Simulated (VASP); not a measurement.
## Lattice of VRu across functionals and dispersion corrections

Which functional gives the lattice of VRu as experiment finds it, and is a dearer one worth its cost? The levels: PBEsol, LDA, PBE, r2SCAN and PBEsol + D3(BJ). The start is a cell from a database of measured crystal structures.

Method: PBEsol, spin-polarised from a ferromagnetic start; plane waves and PAW (V_sv, Ru_pv), in the first sound run; inputs show where later runs differ, in VASP 6.6.1.

## 1. The starting structure

Before any relaxation, the start is as follows. It takes space group Pm-3m (No. 221, cubic). Conventional cell: a = 2.990 Å, b = 2.990 Å, c = 2.990 Å, α = 90.00°, β = 90.00°, γ = 90.00°. V has 8 Ru at 2.59 Å nearest. Nearest to Ru lie 8 V at 2.59 Å. Farther neighbours are not listed.

Structure file:

```cif
data_structure
_symmetry_space_group_name_H-M 'P 1'
_symmetry_Int_Tables_number 1
_cell_length_a 2.9900
_cell_length_b 2.9900
_cell_length_c 2.9900
_cell_angle_alpha 90.000
_cell_angle_beta 90.000
_cell_angle_gamma 90.000
_cell_volume 26.73
loop_
_atom_site_label
_atom_site_type_symbol
_atom_site_fract_x
_atom_site_fract_y
_atom_site_fract_z
_atom_site_occupancy
V1 V 0.50000 0.50000 0.50000 1
Ru2 Ru 0.00000 0.00000 0.00000 1
```

## 2. Relaxation with PBEsol

Properties are meant for the cell that this level of theory prefers, so cell and atoms are relaxed first (ISIF = 3) until forces and stress are small; EDIFFG sets the threshold. PBEsol restores the gradient expansion of exchange and is tuned for the cells of solids.

File INCAR:

```
SYSTEM = VRu
PREC = Accurate
ENCUT = 520
EDIFF = 1E-06
NELM = 100
ISMEAR = -1
SIGMA = 0.05
LREAL = .FALSE.
ALGO = Normal
GGA = PS
NBANDS = 22
ISPIN = 2
MAGMOM = 2 1
LASPH = .TRUE.
LMAXMIX = 4
LORBIT = 11
LWAVE = .FALSE.
LCHARG = .FALSE.
KPAR = 2
IBRION = 2
NSW = 60
ISIF = 3
EDIFFG = -0.01
```

File POSCAR:

```
VRu
1.0
    2.9900000000      0.0000000000      0.0000000000
    0.0000000000      2.9900000000      0.0000000000
    0.0000000000      0.0000000000      2.9900000000
V Ru
1 1
Direct
    0.5000000000      0.5000000000      0.5000000000
    0.0000000000      0.0000000000      0.0000000000
```

File KPOINTS:

```
Automatic mesh
0
Gamma
8 8 8
0 0 0
```

The projector-augmented-wave data sets are V_sv and Ru_pv (PBE family, release 64).

Launch:

```console
mpirun -np 2 vasp_std
```

The program printed:

```text
[banner, memory and clock lines left out]
running    2 mpi-ranks, on    1 nodes
 distrk:  each k-point on    1 cores,    2 groups
 distr:  one band on    1 cores,    1 groups

 POSCAR found type information on POSCAR V Ru
 POSCAR found :  2 types and       2 ions
|                                                                             |
|               ----> ADVICE to this user running VASP <----                  |
|                                                                             |
|     You enforced a specific xc type in the INCAR file but a different       |
|     [... a line on the potential file left out ...]
|     I HOPE YOU KNOW WHAT YOU ARE DOING!                                     |
|                                                                             |

 LDA part: xc-table for (Slater+PW92), standard interpolation
 POSCAR, INCAR and KPOINTS ok, starting setup
 FFT: planning ... GRIDC
 FFT: planning ... GRID_SOFT
 FFT: planning ... GRID
 WAVECAR not read
 entering main loop
       N       E                     dE             d eps       ncg     rms          rms(c)
DAV:   1     0.298137406161E+03    0.29814E+03   -0.16198E+04  3104   0.139E+03
DAV:   2    -0.154065784188E+02   -0.31354E+03   -0.30447E+03  3146   0.439E+02
DAV:   3    -0.224264744966E+02   -0.70199E+01   -0.69687E+01  3686   0.764E+01
DAV:   4    -0.224765214898E+02   -0.50047E-01   -0.49986E-01  3476   0.671E+00
DAV:   5    -0.224772169398E+02   -0.69545E-03   -0.69438E-03  3676   0.716E-01    0.254E+01
DAV:   6    -0.232621680750E+02   -0.78495E+00   -0.26260E+01  3212   0.381E+01    0.197E+01
DAV:   7    -0.209570991476E+02    0.23051E+01   -0.33328E+01  3286   0.427E+01    0.921E+00
DAV:   8    -0.202554993105E+02    0.70160E+00   -0.20255E+00  3250   0.104E+01    0.277E+00
DAV:   9    -0.202441979245E+02    0.11301E-01   -0.45675E-02  3440   0.176E+00    0.153E+00
DAV:  10    -0.202371760190E+02    0.70219E-02   -0.34078E-03  3368   0.442E-01    0.990E-01
DAV:  11    -0.202351796916E+02    0.19963E-02   -0.11808E-03  3254   0.352E-01    0.169E-01
DAV:  12    -0.202351048168E+02    0.74875E-04   -0.42359E-04  3386   0.159E-01    0.376E-02
DAV:  13    -0.202351123453E+02   -0.75286E-05   -0.24532E-05  3404   0.347E-02    0.245E-02
DAV:  14    -0.202351225456E+02   -0.10200E-04   -0.27654E-05  3346   0.283E-02    0.161E-02
DAV:  15    -0.202351254750E+02   -0.29294E-05   -0.29134E-06  2026   0.890E-03    0.131E-02
DAV:  16    -0.202351328538E+02   -0.73788E-05   -0.20948E-05  3248   0.229E-02    0.107E-02
DAV:  17    -0.202351382419E+02   -0.53881E-05   -0.29573E-05  3320   0.269E-02    0.590E-03
DAV:  18    -0.202351405235E+02   -0.22816E-05   -0.34864E-05  3314   0.281E-02    0.208E-03
DAV:  19    -0.202351406635E+02   -0.14001E-06   -0.76674E-07  1744   0.752E-03
   1 F= -.20235141E+02 E0= -.20221456E+02  d E =-.202351E+02  mag=     0.0003
 curvature:   0.00 expect dE= 0.000E+00 dE for cont linesearch  0.000E+00
 trial: gam= 0.00000 g(F)=  0.000E+00 g(S)=  0.487E-01 ort = 0.000E+00 (trialstep = 0.100E+01)
 search vector abs. value=  0.487E-01
 bond charge predicted
       N       E                     dE             d eps       ncg     rms          rms(c)
DAV:   1    -0.217657143642E+02   -0.15306E+01   -0.29066E+01  3140   0.616E+01    0.144E+01
DAV:   2    -0.203132685657E+02    0.14524E+01   -0.50056E+00  3140   0.206E+01    0.383E+00
DAV:   3    -0.205375688413E+02   -0.22430E+00   -0.32274E+00  3236   0.123E+01    0.627E+00
DAV:   4    -0.202008156091E+02    0.33675E+00   -0.18690E+00  3328   0.927E+00    0.172E+00
DAV:   5    -0.202034854385E+02   -0.26698E-02   -0.24747E-02  3236   0.136E+00    0.541E-01
DAV:   6    -0.202027760437E+02    0.70939E-03   -0.44282E-03  3236   0.592E-01    0.707E-02
DAV:   7    -0.202028027687E+02   -0.26725E-04   -0.43223E-05  3452   0.565E-02    0.337E-02
DAV:   8    -0.202027928857E+02    0.98831E-05   -0.21490E-06  3048   0.139E-02    0.339E-03
DAV:   9    -0.202027931711E+02   -0.28541E-06   -0.16129E-07  1630   0.348E-03
   2 F= -.20202793E+02 E0= -.20190062E+02  d E =0.323475E-01  mag=     0.0000
 trial-energy change:    0.032347  1 .order    0.034026   -0.048714    0.116767
 step:   0.3073(harm=  0.2944)  dis= 0.00000  next Energy=   -20.242675 (dE=-0.753E-02)
 bond charge predicted
       N       E                     dE             d eps       ncg     rms          rms(c)
DAV:   1    -0.210410119233E+02   -0.83822E+00   -0.14738E+01  3080   0.451E+01    0.819E+00
DAV:   2    -0.203708399250E+02    0.67017E+00   -0.36043E+00  3092   0.153E+01    0.390E+00
DAV:   3    -0.204904610805E+02   -0.11962E+00   -0.31527E+00  3200   0.121E+01    0.517E+00
DAV:   4    -0.202420737552E+02    0.24839E+00   -0.10687E+00  3200   0.668E+00    0.816E-01
DAV:   5    -0.202423996868E+02   -0.32593E-03   -0.95887E-03  3230   0.860E-01    0.369E-01
DAV:   6    -0.202428478311E+02   -0.44814E-03   -0.24273E-03  3344   0.342E-01    0.802E-02
DAV:   7    -0.202428031312E+02    0.44700E-04   -0.21213E-04  3320   0.127E-01    0.300E-02
DAV:   8    -0.202428043292E+02   -0.11981E-05   -0.85966E-06  3206   0.266E-02    0.147E-02
DAV:   9    -0.202428037297E+02    0.59958E-06   -0.29436E-06  2618   0.169E-02
   3 F= -.20242804E+02 E0= -.20229472E+02  d E =-.766307E-02  mag=    -0.0000
 curvature:  -0.15 expect dE=-0.156E-06 dE for cont linesearch -0.156E-06
 trial: gam=-0.00465 g(F)=  0.964E-66 g(S)=  0.106E-05 ort = 0.227E-03 (trialstep = 0.861E+00)
 search vector abs. value=  0.123E-09
 reached required accuracy - stopping structural energy minimisation
```

The job ended after 37 s (2 MPI ranks of Intel Xeon Platinum 8259CL at 2.50GHz (Skylake/Cascade Lake), shared host; peak memory 0.33 GiB).

The logs omit lines about the potential files and the build; timing stands in the text.

From OUTCAR (step 2):

```text
ion  position               nearest neighbor table
   1  0.500  0.500  0.500-   2 2.59   2 2.59   2 2.59   2 2.59   2 2.59   2 2.59   2 2.59   2 2.59

  LATTYP: Found a simple cubic cell.
 ALAT       =     2.9900000000

 Subroutine GETGRP returns: Found 48 space group operations
 (whereof 48 operations were pure point group operations)

The static configuration has the point symmetry O_h .

 Found     35 irreducible k-points:

   k-points           NKPTS =     35   k-points in BZ     NKDIM =     35   number of bands    NBANDS=     22

   dimension x,y,z NGX =    24 NGY =   24 NGZ =   24
   dimension x,y,z NGXF=    48 NGYF=   48 NGZF=   48

   ENCUT  =  520.0 eV  38.22 Ry    6.18 a.u.   5.56  5.56  5.56*2*pi/ulx,y,z

   NELECT =      27.0000    total number of electrons

 k-points in reciprocal lattice and weights: Automatic mesh
   0.00000000  0.00000000  0.00000000       0.002
   0.12500000  0.00000000  0.00000000       0.012
   0.25000000  0.00000000  0.00000000       0.012
   0.37500000  0.00000000  0.00000000       0.012
   0.50000000  0.00000000  0.00000000       0.006
   0.12500000  0.12500000  0.00000000       0.023
   0.25000000  0.12500000  0.00000000       0.047
   0.37500000  0.12500000  0.00000000       0.047
   0.50000000  0.12500000  0.00000000       0.023
[...]
0.50000000  0.50000000  0.37500000       0.012
   0.50000000  0.50000000  0.50000000       0.002

 average (electrostatic) potential at core
       1 -68.5814       2 -67.8697

 E-fermi :  12.3349

 spin component 1
 k-point     1 :       0.0000    0.0000    0.0000
  band No.  band energies     occupation
    ...
      9       6.3835      1.00000
     10       6.3835      1.00000
     11      10.1215      1.00000
     12      10.1215      1.00000
     13      10.1215      1.00000
     14      12.9570      0.00000
     15      12.9570      0.00000
     16      14.6202      0.00000
     17      14.6202      0.00000
     18      14.6202      0.00000
    ...

 k-point     2 :       0.1250    0.0000    0.0000
  band No.  band energies     occupation
    ...
      9       6.5492      1.00000
     10       6.6392      1.00000
     11      10.0774      1.00000
     12      10.0774      1.00000
     13      10.2437      1.00000
     14      12.6599      0.00150
     15      13.0653      0.00000
     16      14.0898      0.00000
     17      14.0898      0.00000
     18      14.4384      0.00000
    ...

 k-point     3 :       0.2500    0.0000    0.0000
  band No.  band energies     occupation
    ...
     10       7.3018      1.00000
     11       9.9926      1.00000
     12       9.9926      1.00000
     13      10.5888      1.00000
     14      11.8778      0.99989
     15      13.0700      0.00000
     16      13.0700      0.00000
     17      13.3481      0.00000
     18      13.9513      0.00000
     19      18.1759      0.00000
    ...

 k-point     4 :       0.3750    0.0000    0.0000
  band No.  band energies     occupation
    ...
     12       9.9494      1.00000
     13      10.9109      1.00000
     14      11.0663      1.00000
     15      12.2259      0.89850
     16      12.2259      0.89850
     17      13.3346      0.00000
     18      13.7138      0.00000
     19      15.9596      0.00000
     20      22.2870      0.00000
     21      27.4152      0.00000
    ...

 k-point     5 :       0.5000    0.0000    0.0000
  band No.  band energies     occupation
    ...
     12       9.9503      1.00000
     13      10.3651      1.00000
     14      11.3613      1.00000
     15      11.8973      0.99984
     16      11.8973      0.99984
     17      12.9827      0.00000
     18      14.0541      0.00000
     19      14.8088      0.00000
     20      22.2869      0.00000
     21      28.0788      0.00000
    ...

 k-point     6 :       0.1250    0.1250    0.0000
  band No.  band energies     occupation
    ...
      9       6.7376      1.00000
     10       6.8585      1.00000
     11       9.8303      1.00000
     12       9.9901      1.00000
     13      10.5352      1.00000
     14      12.6636      0.00139
     15      12.9771      0.00000
     16      13.3670      0.00000
     17      13.6016      0.00000
     18      14.6883      0.00000
    ...

  Total       -0.0038311     -0.0038311     -0.0038311     -0.0000000      0.0000000      0.0000000
  in kB       -0.2338685     -0.2338685     -0.2338685     -0.0000000      0.0000000      0.0000000
  external PRESSURE =      -0.2338685 kB  Pullay stress =       0.0000000 kB

  energy-cutoff  :      520.00
  volume of cell :       26.25
      direct lattice vectors                 reciprocal lattice vectors
     2.971813308  0.000000000  0.000000000     0.336494893 -0.000000000  0.000000000
     0.000000000  2.971813308  0.000000000    -0.000000000  0.336494893  0.000000000
    -0.000000000 -0.000000000  2.971813308    -0.000000000 -0.000000000  0.336494893

 POSITION                                       TOTAL-FORCE (eV/Angst)
 -----------------------------------------------------------------------------------
      1.48591      1.48591      1.48591         0.000000     -0.000000      0.000000
      0.00000      0.00000      0.00000        -0.000000      0.000000      0.000000
 -----------------------------------------------------------------------------------
    total drift:                                0.000000      0.000000     -0.000000

  FREE ENERGIE OF THE ION-ELECTRON SYSTEM (eV)
  ---------------------------------------------------
  free  energy   TOTEN  =       -20.2428037297 eV

  energy  without entropy=      -20.2161408010  energy(sigma->0) =      -20.22947227

 reached required accuracy - stopping structural energy minimisation

 total charge
# of ion       s       p       d       tot
------------------------------------------
    1        2.340   6.277   3.027  11.644
    2        0.419   6.317   6.015  12.752
--------------------------------------------------
tot          2.759  12.595   9.042  24.396

 magnetization (x)
# of ion       s       p       d       tot
------------------------------------------
    1        0.000   0.000  -0.000  -0.000
    2        0.000   0.000  -0.000  -0.000
--------------------------------------------------
tot          0.000   0.000  -0.000  -0.000

[... 2 further parts left out ...]
```

The moments of the start collapse, so the state is non-magnetic; other starts or orders were not tried. The k-mesh is coarse for a metal. The PAW data sets were made with PBE, which is usual practice but a small mismatch for other functionals. The run keeps the 48 symmetry operations of its start, so it cannot find a distortion of lower symmetry.

Relaxation path:

| step | energy less that of the first step (eV) | largest force (eV/Å) | pressure (GPa) | volume (Å³) |
| --- | --- | --- | --- | --- |
| 1 | 0.0000 | 0.0000 | -4.92 | 26.73 |
| 2 | 0.0323 | 0.0000 | 12.52 | 25.18 |
| 3 | -0.0077 | 0.0000 | -0.02 | 26.25 |

| conventional cell, symmetrised | before | after | change |
| --- | --- | --- | --- |
| a (Å) | 2.990 | 2.972 | -0.6 % |
| b (Å) | 2.990 | 2.972 | -0.6 % |
| c (Å) | 2.990 | 2.972 | -0.6 % |
| volume (Å³/atom) | 13.37 | 13.12 | -1.8 % |

The relaxed structure:

```
V Ru
1.0
     2.97181    0.00000    0.00000
     0.00000    2.97181    0.00000
     0.00000    0.00000    2.97181
V Ru
1 1
Direct
  0.50000 0.50000 0.50000
  0.00000 0.00000 0.00000
```

This step gave:

```
electrons                       : 27
bands                           : 22
irreducible k-points            : 35
symmetry operations             : 48
free energy (TOTEN)             : -20.24 eV
energy at zero smearing         : -20.23 eV
Fermi energy                    : 12.33 eV
pressure                        : -0.02339 GPa
metallic                        : yes
SCF cycles over all ionic steps : 37
```

The spin moment in the PAW sphere vanishes on all atoms.

It ends with forces that vanish by symmetry and a pressure of -0.02 GPa. The volume lies -1.8 % from that of the database's start, which holds the thermal and zero-point expansion of its experiment. The conventional cell has a = 2.972 Å. The moments are lost on the way, which shrinks a magnet's cell; a magnetic solution may have been missed.

(Part 1 of 3 ends here.)

[Lines on the potential files, build, host, timing and source positions are cut from VASP's logs without a mark.]

[Logs are printed without paths, hosts, clocks, repeated set-up lines and the standing remarks that a program may print on its own settings, such as how far it seeks lower states.]

[Hosts, paths, dates, database ids (printed as entryN), source tags and the programs' standing remarks are cut or masked in the printed files.]

[A measured line is paired with the nearest computed mode of its activity, which favours agreement.]

[In band tables of VASP the shares of atoms and orbitals are scaled to a sum of 1 inside the atoms' spheres.]
